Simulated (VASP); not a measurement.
# K2YTlF6 (I4/m) in VASP: single point with PBEsol

Aim: the single point of K2YTlF6 with PBEsol.

Program: VASP 6.6.1. These are calculated values, not measurements. Logs are shortened: lines on timing, memory, paths and dates and some standing lists are left out, and cuts for length are marked.

### 1 The cell of the first run

Symmetry: I4/m, No. 87, tetragonal system. The conventional cell has a = 6.458 Å, b = 6.458 Å, c = 9.450 Å, α = 90.00°, β = 90.00°, γ = 90.00°. K (site symmetry -4) has 8 F at 2.78 to 3.24 Å within 3.7 Å. Y (site symmetry 4/m) has 6 F at 2.15 to 2.16 Å within 2.8 Å. Within 3.4 Å of Tl (site symmetry 4/m) lie 6 F at 2.57 to 2.71 Å. Within 3.1 Å of F (site symmetry m) lie 1 Y at 2.16 Å and 1 Tl at 2.71 Å and 2 K at 2.78 Å and 5 F at 2.93 to 3.06 Å. F (site symmetry 4) has 1 Y at 2.15 Å and 1 Tl at 2.57 Å within 2.8 Å.

### 2 Single point, PBEsol

File INCAR:

```
SYSTEM = K2YTlF6
PREC = Accurate ; ENCUT = 600
EDIFF = 1E-6 ; ISMEAR = 0
SIGMA = 0.05 ; LREAL = .False.
LASPH = .True. ; NELM = 120
ALGO = Normal ; ISIF = 2
LWAVE = .False. ; LCHARG = .False.
GGA = PS ; NBANDS = 53
GGA_COMPAT = .False.
```

File KPOINTS:

```
regular mesh
0
Gamma
  4 4 4
  0 0 0
```

File POSCAR:

```
K2YTlF6
1.0
    0.0000000000      4.5664926348      4.7252296757
    4.5664926348      0.0000000000      4.7252296757
    4.5664926348      4.5664926348      0.0000000000
K Y Tl F
2 1 1 6
Direct
    0.7500000000      0.7500000000      0.7500000000
    0.2500000000      0.2500000000      0.2500000000
    0.0000000000      0.0000000000      0.0000000000
    0.5000000000      0.5000000000      0.5000000000
    0.6894373952      0.3105626048      0.1249407226
    0.2276153051      0.2276153051      0.7723846949
    0.3105626048      0.6894373952      0.8750592774
    0.1249407226      0.8750592774      0.3105626048
    0.8750592774      0.1249407226      0.6894373952
    0.7723846949      0.7723846949      0.2276153051
```

Potentials or basis: VASP PAW PBE potentials, release 64 (K_sv, Y_sv, Tl_d, F).

On the command line:

```bash
$ cat potpaw_PBE.64/K_sv/POTCAR potpaw_PBE.64/Y_sv/POTCAR potpaw_PBE.64/Tl_d/POTCAR potpaw_PBE.64/F/POTCAR > POTCAR
$ mpirun -np 1 vasp_std > vasp.out
```

OUTCAR:

```text
SYSTEM = K2YTlF6
   PREC = Accurate
   ENCUT = 600
   EDIFF = 1E-6
   ISMEAR = 0
   LREAL = .False.
   LASPH = .True.
   NELM = 120
   ISIF = 2
   GGA = PS

 ion  position               nearest neighbor table
   1  0.750  0.750  0.750-   5 2.78   7 2.78   8 2.78   9 2.78   3 4.00   3 4.00   3 4.00   3 4.00

   2  0.250  0.250  0.250-   5 2.78   7 2.78   8 2.78   9 2.78   3 4.00   3 4.00   3 4.00   3 4.00

   3  0.000  0.000  0.000-   6 2.15  10 2.15   7 2.16   8 2.16   9 2.16   5 2.16   1 4.00   2 4.00
                             1 4.00   1 4.00   1 4.00   2 4.00   2 4.00   2 4.00
   4  0.500  0.500  0.500-   6 2.57  10 2.57   7 2.71   8 2.71   9 2.71   5 2.71
   5  0.689  0.311  0.125-   3 2.16   4 2.71   1 2.78   2 2.78
   6  0.228  0.228  0.772-   3 2.15   4 2.57
   7  0.311  0.689  0.875-   3 2.16   4 2.71   1 2.78   2 2.78
   8  0.125  0.875  0.311-   3 2.16   4 2.71   1 2.78   2 2.78
   9  0.875  0.125  0.689-   3 2.16   4 2.71   1 2.78   2 2.78
  10  0.772  0.772  0.228-   3 2.15   4 2.57

  LATTYP: Found a body centered tetragonal cell.
 ALAT       =     6.4579958166
 C/A-ratio  =     1.4633734087

  Lattice vectors:

 A1 = (  -4.5664926348,   0.0000000000,   4.7252296757)
 A2 = (   4.5664926348,   0.0000000000,   4.7252296757)
 A3 = (   0.0000000000,   4.5664926348,  -4.7252296757)

Analysis of symmetry for initial positions (statically):
=====================================================================
 Subroutine PRICEL returns:
 Original cell was already a primitive cell.

 Routine SETGRP: Setting up the symmetry group for a
 body centered tetragonal supercell.

 Subroutine GETGRP returns: Found  8 space group operations
 (whereof  8 operations were pure point group operations)
 out of a pool of 16 trial point group operations.

The static configuration has the point symmetry C_4h.

Analysis of symmetry for dynamics (positions and initial velocities):
=====================================================================
 Subroutine PRICEL returns:
 Original cell was already a primitive cell.

 Routine SETGRP: Setting up the symmetry group for a
 body centered tetragonal supercell.

 Subroutine GETGRP returns: Found  8 space group operations
 (whereof  8 operations were pure point group operations)
 out of a pool of 16 trial point group operations.

The dynamic configuration has the point symmetry C_4h.

 Subroutine INISYM returns: Found  8 space group operations
 (whereof  8 operations are pure point group operations),
 and found     1 'primitive' translations

----------------------------------------------------------------------------------------

                                     Primitive cell

  volume of cell :     197.0691

  direct lattice vectors                    reciprocal lattice vectors
     0.000000000  4.566492635  4.725229676    -0.109493224  0.109493224  0.105814962
     4.566492635  0.000000000  4.725229676     0.109493224 -0.109493224  0.105814962
     4.566492635  4.566492635  0.000000000     0.109493224  0.109493224 -0.105814962

  length of vectors
     6.571198557  6.571198557  6.457995817     0.187548229  0.187548229  0.187548229

  position of ions in fractional coordinates (direct lattice)
     0.750000000  0.750000000  0.750000000
     0.250000000  0.250000000  0.250000000
     0.000000000  0.000000000  0.000000000
     0.500000000  0.500000000  0.500000000
     0.689437395  0.310562605  0.124940723
     0.227615305  0.227615305  0.772384695
     0.310562605  0.689437395  0.875059277
     0.124940723  0.875059277  0.310562605
     0.875059277  0.124940723  0.689437395
     0.772384695  0.772384695  0.227615305

  ion indices of the primitive-cell ions
   primitive index   ion index
                 1           1
                 2           2
                 3           3
                 4           4
                 5           5
                 6           6
                 7           7
                 8           8
                 9           9
                10          10

----------------------------------------------------------------------------------------

 KPOINTS: regular mesh

Automatic generation of k-mesh.
 Grid dimensions read from file:
 generate k-points for:    4    4    4

 Generating k-lattice:

  Cartesian coordinates                     Fractional coordinates (reciprocal lattice)
    -0.027373306  0.027373306  0.026453741     0.250000000 -0.000000000  0.000000000
     0.027373306 -0.027373306  0.026453741    -0.000000000  0.250000000  0.000000000
     0.027373306  0.027373306 -0.026453741     0.000000000  0.000000000  0.250000000

  Length of vectors
     0.046887057  0.046887057  0.046887057

  Shift w.r.t. Gamma in fractional coordinates (k-lattice)
     0.000000000  0.000000000  0.000000000

 Subroutine IBZKPT returns following result:
 ===========================================

 Found     14 irreducible k-points:

 Following reciprocal coordinates:
            Coordinates               Weight
  0.000000  0.000000  0.000000      1.000000
  0.250000  0.000000  0.000000      8.000000
  0.500000  0.000000  0.000000      4.000000
  0.250000  0.250000  0.000000      2.000000
  0.500000  0.250000  0.000000      8.000000
 -0.250000  0.250000  0.000000      4.000000
  0.500000  0.500000  0.000000      1.000000
  0.250000  0.000000  0.250000      4.000000
  0.500000  0.000000  0.250000      8.000000
  0.250000  0.000000  0.500000      8.000000
 -0.250000  0.000000  0.250000      8.000000
 -0.250000  0.500000  0.250000      4.000000
  0.500000  0.000000  0.500000      2.000000
 -0.250000  0.250000  0.500000      2.000000
   k-points           NKPTS =     14   k-points in BZ     NKDIM =     14   number of bands    NBANDS=     53
   number of dos      NEDOS =    301   number of ions     NIONS =     10
   total plane-waves  NPLWV = 157464
   dimension x,y,z NGX =    54 NGY =   54 NGZ =   54
   dimension x,y,z NGXF=   108 NGYF=  108 NGZF=  108
   ions per type =               2   1   1   6
   NGX,Y,Z   is equivalent  to a cutoff of  13.66, 13.66, 13.90 a.u.
   NGXF,Y,Z  is equivalent  to a cutoff of  27.32, 27.32, 27.80 a.u.
 SYSTEM =  K2YTlF6
   PREC   = accura    normal or accurate (medium, high low for compatibility)
   ISTART =      0    job   : 0-new  1-cont  2-samecut
   ICHARG =      2    charge: 1-file 2-atom 10-const
   ISPIN  =      1    spin polarized calculation?
   LNONCOLLINEAR =      F non collinear calculations
   LSORBIT =      F    spin-orbit coupling
   LASPH  =      T    aspherical Exc in radial PAW
   ENCUT  =  600.0 eV  44.10 Ry    6.64 a.u.  13.12 13.12 12.90*2*pi/ulx,y,z
   NELM   =    120;   NELMIN=  2; NELMDL= -5     # of ELM steps
   EDIFF  = 0.1E-05   stopping-criterion for ELM
   LREAL  =      F    real-space projection
[... 7 lines left out ...]
   TEBEG  =    0.0;   TEEND  =   0.0 temperature during run
   PSTRESS=    0.0 pullay stress
   NELECT =      84.0000    total number of electrons
   NUPDOWN=      -1.0000    fix difference up-down
   EMIN   =  10.00;   EMAX   =-10.00  energy-range for DOS
   EFERMI =   0.00;   METHOD = LEGACY
   ISMEAR =     0;   SIGMA  =   0.05  broadening in eV -4-tet -1-fermi 0-gaus
   EFERMI_NEDOS =   21; number of points for ismear=-14 and -15
   IALGO  =     38    algorithm
   IMIX   =      4    mixing-type and parameters
     AMIX     =   0.40;   BMIX     =  1.00
     AMIX_MAG =   1.60;   BMIX_MAG =  1.00
  volume/ion in A,a.u.               =      19.71       132.99
  Fermi-wavevector in a.u.,A,eV,Ry     =   1.232050  2.328238 20.652936  1.517948
  Thomas-Fermi vector in A             =   2.366836
   LORBIT       =      0    0 simple, 1 ext, 2 COOP (PROOUT), +10 PAW based schemes
   GGA     = PS    functional components
   LHFCALC =     F    Hartree Fock is set to
   AEXX    =    0.0000 exact exchange contribution
   IVDW    =     0    specifies the selected vdW correction
   LEPSILON=     F    determine dielectric tensor
   LRPA    =     F    only Hartree local field effects (RPA)
 non-spin polarized calculation
 Gauss-broadening in eV      SIGMA  =   0.05
  energy-cutoff  :      600.00
  volume of cell :      197.07
 maximum number of plane-waves:      6604
 NGX is ok and might be reduce to    54
   NGX = 27   NGY = 27   NGZ = 25

 number of electron      84.0000006 magnetization

 Free energy of the ion-electron system (eV)
  ---------------------------------------------------
  ext. energy  EPLUGINS =         0.00000000
  ---------------------------------------------------
  free energy    TOTEN  =       -54.10770676 eV

  energy without entropy =      -54.10770676  energy(sigma->0) =      -54.10770676

 E-fermi :  -0.3578     XC(G=0):  -8.5634

 val. band max:       -0.7086001447   @ k =   0.5000   0.0000   0.0000
 cond. band min:       4.0389512277   @ k =   0.5000   0.0000   0.0000
 fundamental gap:      4.7475513725
 Fermi energy:        -0.3578372741

 k-point     1 :       0.0000    0.0000    0.0000
  band No.  band energies     occupation
      1     -40.2121      2.00000
      2     -28.6683      2.00000
      3     -28.6593      2.00000
      4     -22.6496      2.00000
      5     -22.3998      2.00000
      6     -22.3998      2.00000
[... 45 lines left out ...]
     52       8.4324      0.00000
     53       8.4324      0.00000

 k-point     2 :       0.2500    0.0000    0.0000
  band No.  band energies     occupation
      1     -40.2121      2.00000
      2     -28.6669      2.00000
      3     -28.6605      2.00000
      4     -22.6529      2.00000
      5     -22.4241      2.00000
      6     -22.4008      2.00000
[... 45 lines left out ...]
     52       8.0876      0.00000
     53       8.2072      0.00000
[... 614 lines left out ...]
     52       8.2290      0.00000
     53       8.4144      0.00000

 k-point    14 :      -0.2500    0.2500    0.5000
  band No.  band energies     occupation
      1     -40.2120      2.00000
      2     -28.6636      2.00000
      3     -28.6636      2.00000
      4     -22.6570      2.00000
      5     -22.4436      2.00000
      6     -22.4436      2.00000
[... 45 lines left out ...]
     52       7.7261      0.00000
     53       8.6414      0.00000

------------------------ aborting loop because EDIFF is reached ----------------------------------------

  FORCE on cell =-STRESS in cart. coord.  units (eV):
  Direction    XX          YY          ZZ          XY          YZ          ZX
  --------------------------------------------------------------------------------------
  -------------------------------------------------------------------------------------
  Total       -0.2302535     -0.2302535     -0.1099191      0.0000001      0.0000000     -0.0000000
  in kB       -1.8719680     -1.8719680     -0.8936452      0.0000004      0.0000000     -0.0000000
  external PRESSURE =      -1.5458604 kB  Pullay stress =       0.0000000 kB

 VOLUME and BASIS-vectors are now :
 -----------------------------------------------------------------------------
  energy-cutoff  :      600.00
  volume of cell :      197.07
      direct lattice vectors                 reciprocal lattice vectors
     0.000000000  4.566492635  4.725229676    -0.109493224  0.109493224  0.105814962
     4.566492635  0.000000000  4.725229676     0.109493224 -0.109493224  0.105814962
     4.566492635  4.566492635  0.000000000     0.109493224  0.109493224 -0.105814962

 POSITION                                       TOTAL-FORCE (eV/Angst)
 -----------------------------------------------------------------------------------
      6.84974      6.84974      7.08784        -0.000000     -0.000000      0.000000
      2.28325      2.28325      2.36261        -0.000000     -0.000000      0.000000
      0.00000      0.00000      0.00000        -0.000000     -0.000000      0.000000
      4.56649      4.56649      4.72523        -0.000000     -0.000000      0.000000
      1.98872      3.71885      4.72523         0.012765      0.006217      0.000000
      4.56649      4.56649      2.15107        -0.000000     -0.000000      0.010972
      7.14426      5.41413      4.72523        -0.012765     -0.006217      0.000000
      5.41413      1.98872      4.72523        -0.006217      0.012765      0.000000
      3.71885      7.14426      4.72523         0.006217     -0.012765      0.000000
      4.56649      4.56649      7.29939        -0.000000     -0.000000     -0.010972
 -----------------------------------------------------------------------------------
    total drift:                                0.000000      0.000000      0.000000

  FREE ENERGIE OF THE ION-ELECTRON SYSTEM (eV)
  ---------------------------------------------------
  free  energy   TOTEN  =       -54.1077067560 eV

  energy  without entropy=      -54.1077067560  energy(sigma->0) =      -54.10770676
```

It took 7 min on 1 thread of Intel Xeon 8259CL, shared host; peak memory 0.53 GiB.

Results:

* Free energy: -54.1077 eV
* Pressure: -0.2 GPa
* Largest force: 0.014 eV/Å
* Band gap on the k mesh: 4.75 eV

Forces in eV/Å, atoms in the order of the input:
```
K    0.000  0.000  0.000
K    0.000  0.000  0.000
Y    0.000  0.000  0.000
Tl   0.000  0.000  0.000
F    0.013  0.006  0.000
F    0.000  0.000  0.011
F   -0.013 -0.006  0.000
F   -0.006  0.013  0.000
F    0.006 -0.013  0.000
F    0.000  0.000 -0.011
```

Levels at points of the mesh, in eV from the valence-band top:
```
           k point  band 40  band 41  band 42  band 43  band 44  band 45
(0.00, 0.00, 0.00)    -1.82    -1.82    -0.51     5.46     5.90     5.90
(0.50, 0.00, 0.00)    -1.90    -1.82     0.00     4.75     5.81     5.89
(0.50, 0.50, 0.00)    -1.82    -1.82    -0.45     5.00     5.97     5.97
(0.50, 0.00, 0.50)    -2.04    -1.66    -0.49     5.17     5.89     5.95
```

Caveat: the PAW data sets were made with another functional, which shifts forces and pressure a little; spin-orbit coupling is left out, which moves the levels of the heavy elements. A k mesh can miss the band edges.
